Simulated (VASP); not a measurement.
# ScAl3: vacancies and antisites compared

Aim: formation energies of the vacancies and antisites of ScAl3, in the two limits of its composition. The start is a computed cell from the Materials Project.

Program: VASP 6.6.1. Level of theory: PBE; plane waves and PAW (Sc_sv, Al), in the first sound run; inputs show where later runs differ. Results are calculated unless marked as measured.

Report form: the programs' logs are mostly left out.

## Step 1: The host crystal

The structure is cubic, space group Pm-3m (No. 221). Conventional cell: a = 4.088 Å, b = 4.088 Å, c = 4.088 Å, α = 90.00°, β = 90.00°, γ = 90.00°. Sc has 12 Al at 2.89 Å nearest. Nearest to Al lie 8 Al at 2.89 Å and 4 Sc at 2.89 Å. Farther neighbours are not listed.

Coordinates:

```cif
data_structure
_symmetry_space_group_name_H-M 'Pm-3m'
_symmetry_Int_Tables_number 221
_cell_length_a 4.0878
_cell_length_b 4.0878
_cell_length_c 4.0878
_cell_angle_alpha 90.000
_cell_angle_beta 90.000
_cell_angle_gamma 90.000
_cell_volume 68.31
loop_
_atom_site_label
_atom_site_type_symbol
_atom_site_symmetry_multiplicity
_atom_site_Wyckoff_symbol
_atom_site_fract_x
_atom_site_fract_y
_atom_site_fract_z
_atom_site_occupancy
Sc1 Sc 1 a 0.00000 0.00000 0.00000 1
Al1 Al 3 c 0.50000 0.50000 0.00000 1
```

## Step 2: Relaxing the host crystal

The later steps need the crystal at this functional's own lattice; a raised cutoff keeps the stress reliable while the cell changes.

INCAR reads:

```
SYSTEM = ScAl3
PREC = Accurate
ENCUT = 350
EDIFF = 1E-06
NELM = 120
ISMEAR = 1
SIGMA = 0.15
LREAL = .FALSE.
ALGO = Normal
GGA = PE
NBANDS = 16
LASPH = .TRUE.
LORBIT = 11
LWAVE = .FALSE.
LCHARG = .FALSE.
KPAR = 8
IBRION = 2
NSW = 40
ISIF = 3
EDIFFG = -0.02
POTIM = 0.4
```

POSCAR reads:

```
ScAl3
1.0
    4.0878065700      0.0000000000      0.0000000000
    0.0000000000      4.0878065700      0.0000000000
    0.0000000000      0.0000000000      4.0878065700
Sc Al
1 3
Direct
    0.0000000000      0.0000000000      0.0000000000
    0.5000000000      0.5000000000      0.0000000000
    0.0000000000      0.5000000000      0.5000000000
    0.5000000000      0.0000000000      0.5000000000
```

KPOINTS reads:

```
Automatic mesh
0
Gamma
6 6 6
0 0 0
```

Potentials, in the order of the species: Sc_sv and Al (PBE family, release 64).

Command:

```
$ mpirun -np 8 vasp_std
```

Run time: 9.6 s. Hardware: 8 MPI ranks of Intel Xeon Platinum 8488C (Sapphire Rapids), shared host; peak memory 1.3 GiB; 69 s of CPU time.

The k-mesh is coarse for a metal. The run keeps the 48 symmetry operations of its start, so it cannot find a distortion of lower symmetry.

The steps of the relaxation:

```
step  energy less that of the first step (eV)  largest force (eV/Å)  pressure (GPa)  volume (Å³)
   1                                   0.0000                0.0000            0.94        68.31
   2                                  -0.0021                0.0000           -0.07        69.10
```

```
conventional cell, symmetrised  before  after  change
                         a (Å)   4.088  4.104  +0.4 %
                         b (Å)   4.088  4.104  +0.4 %
                         c (Å)   4.088  4.104  +0.4 %
              volume (Å³/atom)   17.08  17.27  +1.2 %
```

Final coordinates:

```
Sc Al
1.0
     4.10354    0.00000    0.00000
     0.00000    4.10354    0.00000
     0.00000    0.00000    4.10354
Sc Al
1 3
Cartesian
  0.0000 0.0000 0.0000
  2.0518 2.0518 0.0000
  0.0000 2.0518 2.0518
  2.0518 0.0000 2.0518
```

This step gave:

| Item | Value |
| --- | --- |
| electronic cycles | 20 |
| electrons | 20 |
| free energy (TOTEN) | -19.28 eV |
| energy at zero smearing | -19.28 eV |
| Fermi energy | 7.306 eV |
| labelled metallic, from the levels on this mesh | yes |

The run ended after 2 ionic steps, 0.002 eV below its first step, once forces and stress met EDIFFG = -0.02.

## Step 3: The perfect supercell

System of this step: ScAl3. It takes space group Pm-3m (No. 221, cubic). The conventional cell has a = 4.104 Å, b = 4.104 Å, c = 4.104 Å, α = 90.00°, β = 90.00°, γ = 90.00°. Nearest to Sc lie 12 Al at 2.90 Å. Nearest to Al lie 8 Al at 2.90 Å and 4 Sc at 2.90 Å. Farther neighbours are not listed.

The same cell, mesh and cutoff without the defect give the energy to subtract and, in a gapped host, the band edges to count from, so that most errors cancel.

INCAR reads:

```
SYSTEM = ScAl3
PREC = Normal
ENCUT = 300
EDIFF = 1E-05
NELM = 120
ISMEAR = 1
SIGMA = 0.2
LREAL = Auto
ALGO = Fast
GGA = PE
NBANDS = 104
LASPH = .TRUE.
LORBIT = 11
LWAVE = .FALSE.
LCHARG = .FALSE.
KPAR = 4
NCORE = 2
```

POSCAR reads:

```
ScAl3
1.0
    8.2070806470      0.0000000000      0.0000000000
    0.0000000000      8.2070806470      0.0000000000
    0.0000000000      0.0000000000      8.2070806470
Sc Al
8 24
Direct
    0.0000000000      0.0000000000      0.0000000000
    0.0000000000      0.0000000000      0.5000000000
    0.0000000000      0.5000000000      0.0000000000
    0.0000000000      0.5000000000      0.5000000000
    0.5000000000      0.0000000000      0.0000000000
    0.5000000000      0.0000000000      0.5000000000
    0.5000000000      0.5000000000      0.0000000000
    0.5000000000      0.5000000000      0.5000000000
    0.2500000000      0.2500000000      0.0000000000
    0.2500000000      0.2500000000      0.5000000000
    0.2500000000      0.7500000000      0.0000000000
    0.2500000000      0.7500000000      0.5000000000
    0.7500000000      0.2500000000      0.0000000000
    0.7500000000      0.2500000000      0.5000000000
    0.7500000000      0.7500000000      0.0000000000
    0.7500000000      0.7500000000      0.5000000000
    0.0000000000      0.2500000000      0.2500000000
    0.0000000000      0.2500000000      0.7500000000
    0.0000000000      0.7500000000      0.2500000000
    0.0000000000      0.7500000000      0.7500000000
    0.5000000000      0.2500000000      0.2500000000
    0.5000000000      0.2500000000      0.7500000000
    0.5000000000      0.7500000000      0.2500000000
    0.5000000000      0.7500000000      0.7500000000
    0.2500000000      0.0000000000      0.2500000000
    0.2500000000      0.0000000000      0.7500000000
    0.2500000000      0.5000000000      0.2500000000
    0.2500000000      0.5000000000      0.7500000000
    0.7500000000      0.0000000000      0.2500000000
    0.7500000000      0.0000000000      0.7500000000
    0.7500000000      0.5000000000      0.2500000000
    0.7500000000      0.5000000000      0.7500000000
```

KPOINTS reads:

```
Automatic mesh
0
Monkhorst-Pack
3 3 3
0 0 0
```

Command:

```
$ mpirun -np 8 vasp_std
```

Run time: 28 s. Hardware: 8 MPI ranks; peak memory 1.8 GiB; 3.6 min of CPU time.

This step gave:

```yaml
electrons: 160
free_energy_toten: -154.2069 eV
energy_at_zero_smearing: -154.1909 eV
fermi_energy: 7.301 eV
```

The host is treated as a metal, as its relaxation found a gap under 0.3 eV or none, and only the neutral defect is run.

## Step 4: Reference Al

This step: PBE; plane waves and PAW (Al) (VASP 6.6.1).

System of this step: Al. The structure is cubic, space group Fm-3m (No. 225). Conventional cell: a = 4.050 Å, b = 4.050 Å, c = 4.050 Å, α = 90.00°, β = 90.00°, γ = 90.00°. Al has 12 Al at 2.86 Å nearest.

The reference for Al is its crystal, relaxed at the cutoff of the large cell.

INCAR reads:

```
SYSTEM = Al
PREC = Normal
ENCUT = 300
EDIFF = 1E-05
NELM = 120
ISMEAR = 1
SIGMA = 0.1
LREAL = Auto
ALGO = Fast
GGA = PE
NBANDS = 7
LORBIT = 11
LWAVE = .FALSE.
LCHARG = .FALSE.
KPAR = 8
IBRION = 2
NSW = 25
ISIF = 3
EDIFFG = -0.02
POTIM = 0.4
```

POSCAR reads:

```
Al
1.0
    0.0000000000      2.0250000000      2.0250000000
    2.0250000000      0.0000000000      2.0250000000
    2.0250000000      2.0250000000      0.0000000000
Al
1
Direct
    0.0000000000      0.0000000000      0.0000000000
```

KPOINTS reads:

```
Automatic mesh
0
Gamma
11 11 11
0 0 0
```

The projector-augmented-wave data sets are Al (PBE family, release 64).

Command:

```
$ mpirun -np 8 vasp_std
```

Wall time 1.6 s (8 MPI ranks); peak memory 0.74 GiB.

This run has no spin polarisation. Its electron count is odd, so without a moment it is a metal by construction.

The steps of the relaxation:

```
step  energy less that of the first step (eV)  largest force (eV/Å)  pressure (GPa)  volume (Å³)
   1                                   0.0000                0.0000           -0.79        16.61
   2                                  -0.0004                0.0000            0.00        16.45
```

```
conventional cell, symmetrised  before  after  change
                         a (Å)   4.050  4.037  -0.3 %
                         b (Å)   4.050  4.037  -0.3 %
                         c (Å)   4.050  4.037  -0.3 %
              volume (Å³/atom)   16.61  16.45  -0.9 %
```

Final coordinates:

```xyz
1
Lattice="0.0000 2.0186 2.0186 2.0186 0.0000 2.0186 2.0186 2.0186 0.0000" Properties=species:S:1:pos:R:3 pbc="T T T"
Al    0.0000    0.0000    0.0000
```

This step gave:

| Property | Result |
| --- | --- |
| electronic cycles | 13 |
| electrons | 3 |
| free energy (TOTEN) | -3.750 eV |
| energy at zero smearing | -3.750 eV |
| Fermi energy | 8.050 eV |

The run ended after 2 ionic steps, 0.000 eV below its first step, once forces and stress met EDIFFG = -0.02.

Energy at zero smearing: -3.74987 eV.

## Step 5: Reference Sc

This step: PBE; plane waves and PAW (Sc_sv) (VASP 6.6.1).

System of this step: Sc. It takes space group P6_3/mmc (No. 194, hexagonal). Conventional cell: a = 3.310 Å, b = 3.310 Å, c = 5.276 Å, α = 90.00°, β = 90.00°, γ = 120.00°. Nearest to Sc lie 12 Sc at 3.26 to 3.31 Å.

The reference for Sc is its crystal, relaxed at the cutoff of the large cell.

Changes to INCAR since step 4:

```diff
@@ -1,2 +1,2 @@
-SYSTEM = Al
+SYSTEM = Sc
 PREC = Normal
@@ -10,3 +10,4 @@
 GGA = PE
-NBANDS = 7
+NBANDS = 17
+LASPH = .TRUE.
 LORBIT = 11
```

POSCAR reads:

```
Sc
1.0
    3.3100000000      0.0000000000      0.0000000000
   -1.6550000000      2.8665440865      0.0000000000
    0.0000000000      0.0000000000      5.2761400000
Sc
2
Direct
    0.0000000000      0.0000000000      0.0000000000
    0.3333333333      0.6666666667      0.5000000000
```

KPOINTS reads:

```
Automatic mesh
0
Gamma
9 9 5
0 0 0
```

PAW data sets: Sc_sv (PBE family, release 64).

Command:

```
$ mpirun -np 8 vasp_std
```

Run time: 14 s. Hardware: 8 MPI ranks; peak memory 0.95 GiB; 1.8 min of CPU time.

The run keeps the 24 symmetry operations of its start, so it cannot find a distortion of lower symmetry.

The steps of the relaxation:

```
step  energy less that of the first step (eV)  largest force (eV/Å)  pressure (GPa)  volume (Å³)
   1                                   0.0000                0.0000           -1.10        50.06
   2                                  -0.0065                0.0000           -0.16        49.07
   3                                  -0.0069                0.0000            0.18        48.79
   4                                  -0.0069                0.0000            0.21        48.76
   5                                  -0.0077                0.0000            0.04        48.86
   6                                  -0.0079                0.0000           -0.06        48.95
```

```
conventional cell, symmetrised  before  after  change
                         a (Å)   3.310  3.310  -0.0 %
                         b (Å)   3.310  3.310  -0.0 %
                         c (Å)   5.276  5.159  -2.2 %
              volume (Å³/atom)   25.03  24.47  -2.2 %
```

Final coordinates:

```cif
data_structure
_symmetry_space_group_name_H-M 'P 1'
_symmetry_Int_Tables_number 1
_cell_length_a 3.3100
_cell_length_b 3.3100
_cell_length_c 5.1586
_cell_angle_alpha 90.000
_cell_angle_beta 90.000
_cell_angle_gamma 120.000
_cell_volume 48.95
loop_
_atom_site_label
_atom_site_type_symbol
_atom_site_fract_x
_atom_site_fract_y
_atom_site_fract_z
_atom_site_occupancy
Sc1 Sc 0.00000 0.00000 0.00000 1
Sc2 Sc 0.33333 0.66667 0.50000 1
```

Numbers from this step:

| Item | Value |
| --- | --- |
| electronic cycles | 44 |
| electrons | 22 |
| free energy (TOTEN) | -12.50 eV |
| energy at zero smearing | -12.50 eV |
| Fermi energy | 3.732 eV |

The run ended after 6 ionic steps, 0.008 eV below its first step, once forces and stress met EDIFFG = -0.02.

The edges of the cell as typed change unequally, by -2.2 to -0.0 %. In a metal that hangs on the k mesh, which was not refined here; the energy is less touched by it than the shape.

Energy at zero smearing: -12.49714 eV.

## Step 6: The defect cell, 31 atoms, defect Sc vacancy

This step: PBE; plane waves and PAW (Sc_sv, Al) (VASP 6.6.1).

System of this step: Sc7Al24. The cell holds 31 atoms: 7 Sc and 24 Al. Cell: a = 8.207 Å, b = 8.207 Å, c = 8.207 Å, α = 90.0°, β = 90.0°, γ = 90.0°. It derives from ScAl3. Nearest the centre at fractional (0.000, 0.000, 0.000): Al8 at 2.90 Å, Al16 at 2.90 Å, Al12 at 2.90 Å, Al10 at 2.90 Å, Al14 at 2.90 Å, Al19 at 2.90 Å, Al18 at 2.90 Å, Al17 at 2.90 Å.

The host is treated as a metal, since its gap is under 0.3 eV or closed. The run keeps 48 symmetry operations, which cuts the number of k-points but bars distortions that break them. The atoms relax at the host's fixed cell.

INCAR reads:

```
SYSTEM = Sc7Al24
PREC = Normal
ENCUT = 300
EDIFF = 1E-05
NELM = 120
ISMEAR = 1
SIGMA = 0.2
LREAL = Auto
ALGO = Fast
GGA = PE
NBANDS = 96
LASPH = .TRUE.
LORBIT = 11
LWAVE = .FALSE.
LCHARG = .TRUE.
KPAR = 4
NCORE = 2
IBRION = 2
NSW = 50
ISIF = 2
EDIFFG = -0.03
POTIM = 0.4
MAXMIX = 40
ISYM = 2
```

POSCAR reads:

```
Sc7Al24
1.0
    8.2070806470      0.0000000000      0.0000000000
    0.0000000000      8.2070806470      0.0000000000
    0.0000000000      0.0000000000      8.2070806470
Sc Al
7 24
Direct
    0.0000000000      0.0000000000      0.5000000000
    0.0000000000      0.5000000000      0.0000000000
    0.0000000000      0.5000000000      0.5000000000
    0.5000000000      0.0000000000      0.0000000000
    0.5000000000      0.0000000000      0.5000000000
    0.5000000000      0.5000000000      0.0000000000
    0.5000000000      0.5000000000      0.5000000000
    0.2500000000      0.2500000000      0.0000000000
    0.2500000000      0.2500000000      0.5000000000
    0.2500000000      0.7500000000      0.0000000000
    0.2500000000      0.7500000000      0.5000000000
    0.7500000000      0.2500000000      0.0000000000
    0.7500000000      0.2500000000      0.5000000000
    0.7500000000      0.7500000000      0.0000000000
    0.7500000000      0.7500000000      0.5000000000
    0.0000000000      0.2500000000      0.2500000000
    0.0000000000      0.2500000000      0.7500000000
    0.0000000000      0.7500000000      0.2500000000
    0.0000000000      0.7500000000      0.7500000000
    0.5000000000      0.2500000000      0.2500000000
    0.5000000000      0.2500000000      0.7500000000
    0.5000000000      0.7500000000      0.2500000000
    0.5000000000      0.7500000000      0.7500000000
    0.2500000000      0.0000000000      0.2500000000
    0.2500000000      0.0000000000      0.7500000000
    0.2500000000      0.5000000000      0.2500000000
    0.2500000000      0.5000000000      0.7500000000
    0.7500000000      0.0000000000      0.2500000000
    0.7500000000      0.0000000000      0.7500000000
    0.7500000000      0.5000000000      0.2500000000
    0.7500000000      0.5000000000      0.7500000000
```

KPOINTS reads:

```
Automatic mesh
0
Monkhorst-Pack
3 3 3
0 0 0
```

PAW data sets: Sc_sv and Al (PBE family, release 64).

Command:

```
$ mpirun -np 8 vasp_std
```

Elapsed: 86 s, on 8 MPI ranks; peak memory 2 GiB.

Relaxation path:

```
step  energy less that of the first step (eV)  largest force (eV/Å)
   1                                   0.0000                0.4317
   2                                  -0.0798                0.3392
   3                                  -0.1804                0.1436
   4                                  -0.1345                0.2578
   5                                  -0.2001                0.0331
   6                                  -0.2003                0.0347
   7                                  -0.2010                0.0151
```

The atoms that moved most (Å):

```
atom      dx      dy      dz  length
 Al8  -0.050  -0.050   0.000   0.071
Al16   0.000  -0.050  -0.050   0.071
Al12   0.050  -0.050   0.000   0.071
Al10  -0.050   0.050   0.000   0.071
Al14   0.050   0.050   0.000   0.071
Al19   0.000   0.050   0.050   0.071
Al18   0.000   0.050  -0.050   0.071
Al17   0.000  -0.050   0.050   0.071
```

The relaxed structure:

```xyz
31
Lattice="8.2071 0.0000 0.0000 0.0000 8.2071 0.0000 0.0000 0.0000 8.2071" Properties=species:S:1:pos:R:3 pbc="T T T"
Sc    0.0000    0.0000    4.1035
Sc    0.0000    4.1035    0.0000
Sc    0.0000    4.1035    4.1035
Sc    4.1035    0.0000    0.0000
Sc    4.1035    0.0000    4.1035
Sc    4.1035    4.1035    0.0000
Sc    4.1035    4.1035    4.1035
Al    2.0018    2.0018    0.0000
Al    2.0425    2.0425    4.1035
Al    2.0018    6.2053    0.0000
Al    2.0425    6.1645    4.1035
Al    6.2053    2.0018    0.0000
Al    6.1645    2.0425    4.1035
Al    6.2053    6.2053    0.0000
Al    6.1645    6.1645    4.1035
Al    0.0000    2.0018    2.0018
Al    0.0000    2.0018    6.2053
Al    0.0000    6.2053    2.0018
Al    0.0000    6.2053    6.2053
Al    4.1035    2.0425    2.0425
Al    4.1035    2.0425    6.1645
Al    4.1035    6.1645    2.0425
Al    4.1035    6.1645    6.1645
Al    2.0018    0.0000    2.0018
Al    2.0018    0.0000    6.2053
Al    2.0425    4.1035    2.0425
Al    2.0425    4.1035    6.1645
Al    6.2053    0.0000    2.0018
Al    6.2053    0.0000    6.2053
Al    6.1645    4.1035    2.0425
Al    6.1645    4.1035    6.1645
```

Numbers from this step:

```
electronic cycles       : 68
electrons               : 149
free energy (TOTEN)     : -145.7728 eV
energy at zero smearing : -145.7612 eV
Fermi energy            : 6.824 eV
```

Valence density in the ac plane at fractional y = 0.000, through the centre, with atoms of Sc and Al within 0.45 Å of it. It is the smooth field of the valence electrons, not physical close to the nuclei.

Values in units of 1e0 e/Å³, 12 rows by 16 columns, each cell a mean:
```
0.0 0.0 0.1 0.1 0.1 0.2 0.6 3.4 4.6 1.4 0.2 0.2 0.1 0.1 0.0 0.0
0.1 0.1 0.1 0.2 0.2 0.2 0.2 0.3 0.3 0.2 0.2 0.2 0.2 0.1 0.1 0.1
0.1 0.1 0.2 0.1 0.1 0.2 0.2 0.1 0.1 0.2 0.2 0.1 0.0 0.1 0.2 0.1
0.1 0.2 0.2 0.1 0.1 0.2 0.2 0.1 0.1 0.2 0.2 0.2 0.1 0.2 0.2 0.1
0.8 0.3 0.2 0.2 0.2 0.2 0.2 0.6 0.8 0.3 0.2 0.2 0.2 0.2 0.2 0.6
6.6 1.9 0.2 0.1 0.1 0.1 0.8 4.9 6.6 1.9 0.2 0.1 0.1 0.1 0.8 4.9
4.6 1.4 0.2 0.1 0.1 0.1 0.6 3.4 4.6 1.4 0.2 0.1 0.1 0.1 0.6 3.4
0.3 0.2 0.2 0.2 0.2 0.2 0.2 0.3 0.3 0.2 0.2 0.2 0.2 0.2 0.2 0.3
0.1 0.2 0.2 0.1 0.1 0.2 0.2 0.1 0.1 0.2 0.2 0.1 0.1 0.2 0.2 0.1
0.1 0.1 0.2 0.1 0.1 0.2 0.2 0.1 0.1 0.2 0.2 0.1 0.1 0.1 0.1 0.1
0.0 0.1 0.1 0.2 0.2 0.2 0.2 0.6 0.8 0.3 0.2 0.2 0.2 0.1 0.1 0.0
0.0 0.0 0.1 0.1 0.1 0.2 0.8 4.9 6.6 1.9 0.2 0.1 0.1 0.1 0.0 0.0
```
Columns run along a (8.2 Å), rows up along c (8.2 Å). Atoms in or near the plane, at fractional coordinates: Sc at (0.00, 0.50), Sc at (0.50, 0.00), Sc at (0.50, 0.50), Al at (0.24, 0.24), Al at (0.24, 0.76), Al at (0.76, 0.24), Al at (0.76, 0.76).

The run ended after 7 ionic steps, 0.201 eV below its first step, once the forces on the free atoms met EDIFFG = -0.03.

The 12 first neighbours (Al) lie 2.90 Å from the site in the perfect crystal and 2.83 Å on average after the relaxation (-2.4 %).

## Step 7: Energies of this defect, 31 atoms, defect vacancy, element Sc

This step: point defect, PBE; plane waves and PAW (VASP 6.6.1).

This step runs nothing: it gathers the runs above.

This step gave:

| Quantity | Value |
| --- | --- |
| formation energy of the neutral defect | 2.181 eV |
| host formation enthalpy | -0.4439 eV/atom |

Formation energy:

```
formation energy (eV)  largest move (Å)
                2.181           0.07067
```

E_f is E(defect cell) less E(perfect cell), corrected for the atoms exchanged with their references.

References, in eV an atom: Al -3.750 (crystal Fm-3m) and Sc -6.249 (crystal P6_3/mmc). They were run at the supercell's cutoff and functional, without U, and count both elements from their own phases.

The formation energy is 2.181 eV, and the largest move of an atom 0.07 Å.

[end of part 1 of 2]

[Lines on the potential files, build, host, timing and source positions are cut from VASP's logs without a mark.]

[Logs are printed without paths, hosts, clocks, repeated set-up lines and the standing remarks that a program may print on its own settings, such as how far it seeks lower states.]

[Hosts, paths, dates, database ids (printed as entryN), source tags and the programs' standing remarks are cut or masked in the printed files.]

[In band tables of VASP the shares of atoms and orbitals are scaled to a sum of 1 inside the atoms' spheres.]

[Runs that stopped without an error message from VASP are left out.]
